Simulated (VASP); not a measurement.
# SrFe2As2 (Fmmm) in VASP: electric field gradients with PBEsol

Aim: the electric field gradients of SrFe2As2 with PBEsol.

Everything below comes from runs of VASP 6.6.1. Logs are shortened: lines on timing, memory, paths and dates and some standing lists are left out, and cuts for length are marked.

## (1) The crystal as given

It takes space group Fmmm (No. 69, orthorhombic). The conventional cell has a = 5.518 Å, b = 5.578 Å, c = 12.296 Å, α = 90.00°, β = 90.00°, γ = 90.00°. Sr (site symmetry mmm) is surrounded by 8 As at 3.24 to 3.27 Å and 8 Fe at 3.65 Å. Fe (site symmetry 222) has 4 As at 2.39 Å as nearest neighbours. Around As (site symmetry mm2) lie 4 Fe at 2.39 Å.

## (2) Electric field gradients, PBEsol, collinear spin, ferromagnetic start

Contents of INCAR:

```
PREC = Accurate ; ENCUT = 520
EDIFF = 1E-7 ; ISMEAR = -1
SIGMA = 0.02 ; LREAL = False
LASPH = True ; NELM = 100
ALGO = Fast ; ISIF = 2
LWAVE = False ; LCHARG = False
ISPIN = 2 ; MAGMOM = 0 2.5 2.5 0 0
LORBIT = 11 ; LMAXMIX = 4
GGA = PS ; LEFG = True
```

Contents of KPOINTS:

```
Automatic mesh
0
Gamma
  6 6 6
```

Contents of POSCAR:

```
SrFe2As2
1.0
    0.0000000000      2.7891500000      6.1482500000
    2.7587500000      0.0000000000      6.1482500000
    2.7587500000      2.7891500000      0.0000000000
Sr Fe As
1 2 2
Direct
    0.0000000000      0.0000000000      0.0000000000
    0.7500000000      0.7500000000      0.7500000000
    0.2500000000      0.2500000000      0.2500000000
    0.3612000000      0.3612000000      0.6388000000
    0.6388000000      0.6388000000      0.3612000000
```

Potentials or basis: VASP PAW PBE potentials, release 64 (Sr_sv, Fe, As).

Launch:

```
$ cat potpaw_PBE.64/Sr_sv/POTCAR potpaw_PBE.64/Fe/POTCAR potpaw_PBE.64/As/POTCAR > POTCAR
$ mpirun -np 1 vasp_std > vasp.out
```

OUTCAR:

```text
PREC = Accurate
   ENCUT = 520
   EDIFF = 1E-7
   ISMEAR = -1
   LREAL = False
   LASPH = True
   NELM = 100
   ISIF = 2
   ISPIN = 2
   LORBIT = 11
   GGA = PS

 ion  position               nearest neighbor table
   1  0.000  0.000  0.000-   5 3.24   5 3.24   4 3.24   4 3.24   4 3.27   5 3.27   5 3.27   4 3.27
                             2 3.65   2 3.65   3 3.65   3 3.65   3 3.65   3 3.65   2 3.65   2 3.65
   2  0.750  0.750  0.750-   4 2.39   4 2.39   5 2.39   5 2.39   3 2.76   3 2.76   3 2.79   3 2.79
                             1 3.65   1 3.65   1 3.65   1 3.65
   3  0.250  0.250  0.250-   4 2.39   4 2.39   5 2.39   5 2.39   2 2.76   2 2.76   2 2.79   2 2.79
                             1 3.65   1 3.65   1 3.65   1 3.65
   4  0.361  0.361  0.639-   3 2.39   3 2.39   2 2.39   2 2.39   1 3.24   1 3.24   1 3.27   1 3.27

   5  0.639  0.639  0.361-   3 2.39   3 2.39   2 2.39   2 2.39   1 3.24   1 3.24   1 3.27   1 3.27

  LATTYP: Found a face centered orthorhombic cell.
 ALAT       =     5.5175000000
 B/A-ratio  =     1.0110194835
 C/A-ratio  =     2.2286361577

  Lattice vectors:

 A1 = (   0.0000000000,   2.7891500000,   6.1482500000)
 A2 = (   2.7587500000,   0.0000000000,   6.1482500000)
 A3 = (   2.7587500000,   2.7891500000,   0.0000000000)

Analysis of symmetry for initial positions (statically):
=====================================================================
 Subroutine PRICEL returns:
 Original cell was already a primitive cell.

 Routine SETGRP: Setting up the symmetry group for a
 face centered orthorhombic supercell.

 Subroutine GETGRP returns: Found  8 space group operations
 (whereof  8 operations were pure point group operations)
 out of a pool of  8 trial point group operations.

The static configuration has the point symmetry D_2h.

Analysis of symmetry for dynamics (positions and initial velocities):
=====================================================================
 Subroutine PRICEL returns:
 Original cell was already a primitive cell.

 Routine SETGRP: Setting up the symmetry group for a
 face centered orthorhombic supercell.

 Subroutine GETGRP returns: Found  8 space group operations
 (whereof  8 operations were pure point group operations)
 out of a pool of  8 trial point group operations.

The dynamic configuration has the point symmetry D_2h.

Analysis of structural, dynamic, and magnetic symmetry:
=====================================================================
 Subroutine PRICEL returns:
 Original cell was already a primitive cell.

 Routine SETGRP: Setting up the symmetry group for a
 face centered orthorhombic supercell.

 Subroutine GETGRP returns: Found  8 space group operations
 (whereof  8 operations were pure point group operations)
 out of a pool of  8 trial point group operations.

The overall configuration has the point symmetry D_2h.

 Subroutine INISYM returns: Found  8 space group operations
 (whereof  8 operations are pure point group operations),
 and found     1 'primitive' translations

----------------------------------------------------------------------------------------

                                     Primitive cell

  volume of cell :      94.6163

  direct lattice vectors                    reciprocal lattice vectors
     0.000000000  2.789150000  6.148250000    -0.181241504  0.179266085  0.081323954
     2.758750000  0.000000000  6.148250000     0.181241504 -0.179266085  0.081323954
     2.758750000  2.789150000  0.000000000     0.181241504  0.179266085 -0.081323954

  length of vectors
     6.751321040  6.738818860  3.923016605     0.267578769  0.267578769  0.267578769

  position of ions in fractional coordinates (direct lattice)
     0.000000000  0.000000000  0.000000000
     0.750000000  0.750000000  0.750000000
     0.250000000  0.250000000  0.250000000
     0.361200000  0.361200000  0.638800000
     0.638800000  0.638800000  0.361200000

  ion indices of the primitive-cell ions
   primitive index   ion index
                 1           1
                 2           2
                 3           3
                 4           4
                 5           5

----------------------------------------------------------------------------------------

 KPOINTS: Automatic mesh

Automatic generation of k-mesh.
 Grid dimensions read from file:
 generate k-points for:    6    6    6

 Generating k-lattice:

  Cartesian coordinates                     Fractional coordinates (reciprocal lattice)
    -0.030206917  0.029877681  0.013553992     0.166666667  0.000000000  0.000000000
     0.030206917 -0.029877681  0.013553992     0.000000000  0.166666667  0.000000000
     0.030206917  0.029877681 -0.013553992     0.000000000  0.000000000  0.166666667
[... 50 lines left out ...]
   ICHARG =      2    charge: 1-file 2-atom 10-const
   ISPIN  =      2    spin polarized calculation?
   LNONCOLLINEAR =      F non collinear calculations
   LSORBIT =      F    spin-orbit coupling
   LASPH  =      T    aspherical Exc in radial PAW
   ENCUT  =  520.0 eV  38.22 Ry    6.18 a.u.  12.55 12.53  7.29*2*pi/ulx,y,z
   NELM   =    100;   NELMIN=  2; NELMDL= -5     # of ELM steps
   EDIFF  = 0.1E-06   stopping-criterion for ELM
   LREAL  =      F    real-space projection
   EDIFFG = 0.1E-05   stopping-criterion for IOM
   NSW    =      0    number of steps for IOM
   IBRION =     -1    ionic relax: 0-MD 1-quasi-New 2-CG
   NFREE  =      0    steps in history (QN), initial steepest desc. (CG)
   ISIF   =      2    stress and relaxation
   ISYM   =      2    0-nonsym 1-usesym 2-fastsym
   POTIM  = 0.5000    time-step for ionic-motion
   TEBEG  =    0.0;   TEEND  =   0.0 temperature during run
   PSTRESS=    0.0 pullay stress
   NELECT =      36.0000    total number of electrons
   NUPDOWN=      -1.0000    fix difference up-down
   EMIN   =  10.00;   EMAX   =-10.00  energy-range for DOS
   EFERMI =   0.00;   METHOD = LEGACY
   ISMEAR =    -1;   SIGMA  =   0.02  broadening in eV -4-tet -1-fermi 0-gaus
   EFERMI_NEDOS =   21; number of points for ismear=-14 and -15
   IALGO  =     68    algorithm
   IMIX   =      4    mixing-type and parameters
     AMIX     =   0.40;   BMIX     =  1.00
     AMIX_MAG =   1.60;   BMIX_MAG =  1.00
  volume/ion in A,a.u.               =      18.92       127.70
  Fermi-wavevector in a.u.,A,eV,Ry     =   1.186280  2.241744 19.146927  1.407259
  Thomas-Fermi vector in A             =   2.322456
   LORBIT       =     11    0 simple, 1 ext, 2 COOP (PROOUT), +10 PAW based schemes
   GGA     = PS    functional components
   LHFCALC =     F    Hartree Fock is set to
   AEXX    =    0.0000 exact exchange contribution
   IVDW    =     0    specifies the selected vdW correction
   LEPSILON=     F    determine dielectric tensor
   LRPA    =     F    only Hartree local field effects (RPA)
 spin polarized calculation
 RMM-DIIS sequential band-by-band and
  energy-cutoff  :      520.00
  volume of cell :       94.62
 maximum number of plane-waves:      2570
   NGX = 25   NGY = 25   NGZ = 15

 number of electron      36.0000012 magnetization       1.3106308

 Free energy of the ion-electron system (eV)
  ---------------------------------------------------
  ext. energy  EPLUGINS =         0.00000000
  ---------------------------------------------------
  free energy    TOTEN  =       -32.50214001 eV

  energy without entropy =      -32.49686783  energy(sigma->0) =      -32.49950392

 E-fermi :   4.8787     XC(G=0): -10.7322

 val. band max:        4.8734398034   @ k =   0.3333   0.5000   0.1667
 cond. band min:       4.8943412525   @ k =  -0.3333   0.0000   0.3333
 fundamental gap:      0.0209014491
 Fermi energy:         4.8787139587

 spin component 1

 k-point     1 :       0.0000    0.0000    0.0000
  band No.  band energies     occupation
      1     -30.6253      1.00000
      2     -12.6781      1.00000
      3     -12.6348      1.00000
      4     -12.6306      1.00000
      5      -7.4947      1.00000
      6      -5.7845      1.00000
[... 661 lines left out ...]
     24       8.0925      0.00000
     25       9.3814      0.00000

 [... further k-points ...]

 spin component 2

 k-point     1 :       0.0000    0.0000    0.0000
  band No.  band energies     occupation
      1     -30.6222      1.00000
      2     -12.6825      1.00000
      3     -12.6276      1.00000
      4     -12.6231      1.00000
      5      -7.5087      1.00000
      6      -5.8041      1.00000
[... 661 lines left out ...]
     24       8.2483      0.00000
     25       9.1814      0.00000

 [... further k-points ...]

------------------------ aborting loop because EDIFF is reached ----------------------------------------

  FORCE on cell =-STRESS in cart. coord.  units (eV):
  Direction    XX          YY          ZZ          XY          YZ          ZX
  --------------------------------------------------------------------------------------
  -------------------------------------------------------------------------------------
  Total       -4.9485020     -5.2733046     -4.9889454      0.0000000      0.0000000      0.0000000
  in kB      -83.7950956    -89.2951160    -84.4799408      0.0000000      0.0000000      0.0000000
  external PRESSURE =     -85.8567175 kB  Pullay stress =       0.0000000 kB

 VOLUME and BASIS-vectors are now :
 -----------------------------------------------------------------------------
  energy-cutoff  :      520.00
  volume of cell :       94.62
      direct lattice vectors                 reciprocal lattice vectors
     0.000000000  2.789150000  6.148250000    -0.181241504  0.179266085  0.081323954
     2.758750000  0.000000000  6.148250000     0.181241504 -0.179266085  0.081323954
     2.758750000  2.789150000  0.000000000     0.181241504  0.179266085 -0.081323954

 POSITION                                       TOTAL-FORCE (eV/Angst)
 -----------------------------------------------------------------------------------
      0.00000      0.00000      0.00000         0.000000     -0.000000     -0.000000
      4.13813      4.18372      9.22237         0.000000      0.000000      0.000000
      1.37938      1.39457      3.07412        -0.000000     -0.000000     -0.000000
      2.75875      2.78915      4.44150         0.000000     -0.000000     -1.342187
      2.75875      2.78915      7.85500         0.000000     -0.000000      1.342187
 -----------------------------------------------------------------------------------
    total drift:                                0.000000      0.000000     -0.000000

  FREE ENERGIE OF THE ION-ELECTRON SYSTEM (eV)
  ---------------------------------------------------
  free  energy   TOTEN  =       -32.5021400137 eV

  energy  without entropy=      -32.4968678330  energy(sigma->0) =      -32.49950392

 Electric field gradients (V/A^2)
---------------------------------------------------------------------
 ion       V_xx      V_yy      V_zz      V_xy      V_xz      V_yz
---------------------------------------------------------------------
   1      15.076    19.801   -34.877    -0.000    -0.000    -0.000
   2      -0.067    -2.801     2.868    -0.000     0.000     0.000
   3      -0.067    -2.801     2.868    -0.000     0.000     0.000
   4      -2.135     0.679     1.457     0.000     0.000     0.000
   5      -2.135     0.679     1.457     0.000     0.000     0.000
---------------------------------------------------------------------

 Electric field gradients after diagonalization (V/A^2)
 (convention: |V_zz| > |V_xx| > |V_yy|)
----------------------------------------------------------------------
 ion       V_xx      V_yy      V_zz     asymmetry (V_yy - V_xx)/ V_zz
----------------------------------------------------------------------
   1      19.801    15.076   -34.877       0.135
   2      -2.801    -0.067     2.868       0.953
   3      -2.801    -0.067     2.868       0.953
   4       1.457     0.679    -2.135       0.364
   5       1.457     0.679    -2.135       0.364
----------------------------------------------------------------------

           NMR quadrupolar parameters

 Cq : quadrupolar parameter    Cq=e*Q*V_zz/h
 eta: asymmetry parameters     (V_yy - V_xx)/ V_zz
 Q  : nuclear electric quadrupole moment in mb (millibarn)
----------------------------------------------------------------------
 ion       Cq(MHz)       eta       Q (mb)
----------------------------------------------------------------------
   1      -0.084       0.135       1.000
   2       0.007       0.953       1.000
   3       0.007       0.953       1.000
   4      -0.005       0.364       1.000
   5      -0.005       0.364       1.000
----------------------------------------------------------------------

 total charge

# of ion       s       p       d       tot
------------------------------------------
    1        2.006   5.741   0.235   7.982
    2        0.385   0.448   6.398   7.231
    3        0.385   0.448   6.398   7.231
    4        1.211   1.558   0.067   2.836
    5        1.211   1.558   0.067   2.836
--------------------------------------------------
tot          5.199   9.753  13.165  28.117

 magnetization (x)

# of ion       s       p       d       tot
------------------------------------------
    1        0.001   0.001   0.003   0.004
    2        0.005   0.006   0.676   0.688
    3        0.005   0.006   0.676   0.688
    4       -0.001  -0.040   0.002  -0.039
    5       -0.001  -0.040   0.002  -0.039
--------------------------------------------------
tot          0.010  -0.068   1.360   1.302
```

Run time: 6.7 min. Hardware: 1 thread of Intel Xeon 6975P-C (Granite Rapids), shared host; peak memory 0.45 GiB.

What came out:

* Free energy: -32.5021 eV
* Pressure: -8.6 GPa
* Largest force: 1.342 eV/Å
* Band gap on the k mesh: none (metal or under the smearing width)
* Net moment: 1.31 μB per cell
* Site moments: Sr +0.00; Fe +0.69; As -0.04 μB
* Valence electrons inside the program's atomic spheres: Sr 7.98; Fe 7.23; As 2.84

Forces on the atoms (eV/Å):
```
Sr   0.000  0.000  0.000
Fe   0.000  0.000  0.000
Fe   0.000  0.000  0.000
As   0.000  0.000 -1.342
As   0.000  0.000  1.342
```

Levels at points of the mesh, in eV from the Fermi level:
Spin up:
| k point | band 16 | band 17 | band 18 | band 19 | band 20 | band 21 | band 22 | band 23 |
| --- | --- | --- | --- | --- | --- | --- | --- | --- |
| (0.00, 0.00, 0.00) | -0.44 | -0.37 | -0.32 | 0.32 | 0.71 | 2.00 | 2.06 | 2.42 |
| (0.50, 0.00, 0.00) | -1.26 | -1.07 | -1.04 | 0.47 | 0.72 | 0.74 | 1.82 | 2.74 |
| (0.50, 0.50, 0.00) | -0.44 | -0.24 | -0.18 | -0.04 | 0.32 | 1.34 | 2.05 | 2.08 |
| (0.50, 0.00, 0.50) | -1.21 | -1.03 | -0.86 | -0.73 | -0.70 | 0.53 | 0.60 | 3.25 |
| (0.00, 0.50, 0.50) | -1.24 | -0.98 | -0.92 | -0.74 | -0.70 | 0.54 | 0.60 | 3.21 |
Spin down:
| k point | band 14 | band 15 | band 16 | band 17 | band 18 | band 19 | band 20 | band 21 | band 22 | band 23 |
| --- | --- | --- | --- | --- | --- | --- | --- | --- | --- | --- |
| (0.00, 0.00, 0.00) | -0.81 | -0.54 | 0.27 | 0.30 | 0.34 | 0.79 | 0.82 | 2.37 | 2.39 | 2.43 |
| (0.50, 0.00, 0.00) | -0.94 | -0.73 | -0.63 | -0.56 | -0.49 | 0.73 | 1.05 | 1.23 | 2.16 | 2.96 |
| (0.50, 0.50, 0.00) | -0.91 | -0.71 | 0.29 | 0.36 | 0.40 | 0.44 | 0.82 | 1.54 | 2.40 | 2.46 |
| (0.50, 0.00, 0.50) | -1.46 | -1.43 | -1.02 | -0.38 | -0.21 | 0.03 | 0.09 | 0.99 | 1.04 | 3.52 |
| (0.00, 0.50, 0.50) | -1.49 | -1.39 | -1.03 | -0.31 | -0.28 | 0.03 | 0.09 | 1.00 | 1.04 | 3.45 |

Electric field gradients, principal values (V/Å²):
| atom | Vxx | Vyy | Vzz |
| --- | --- | --- | --- |
| 1 Sr | 15.076 | 19.801 | -34.877 |
| 2 Fe | -0.067 | -2.801 | 2.868 |
| 3 Fe | -0.067 | -2.801 | 2.868 |
| 4 As | 0.679 | 1.457 | -2.135 |
| 5 As | 0.679 | 1.457 | -2.135 |

Caveat: the PAW data sets were made with another functional, which shifts forces and pressure a little; only a ferromagnetic start was run, and an antiferromagnetic order may lie lower in energy.
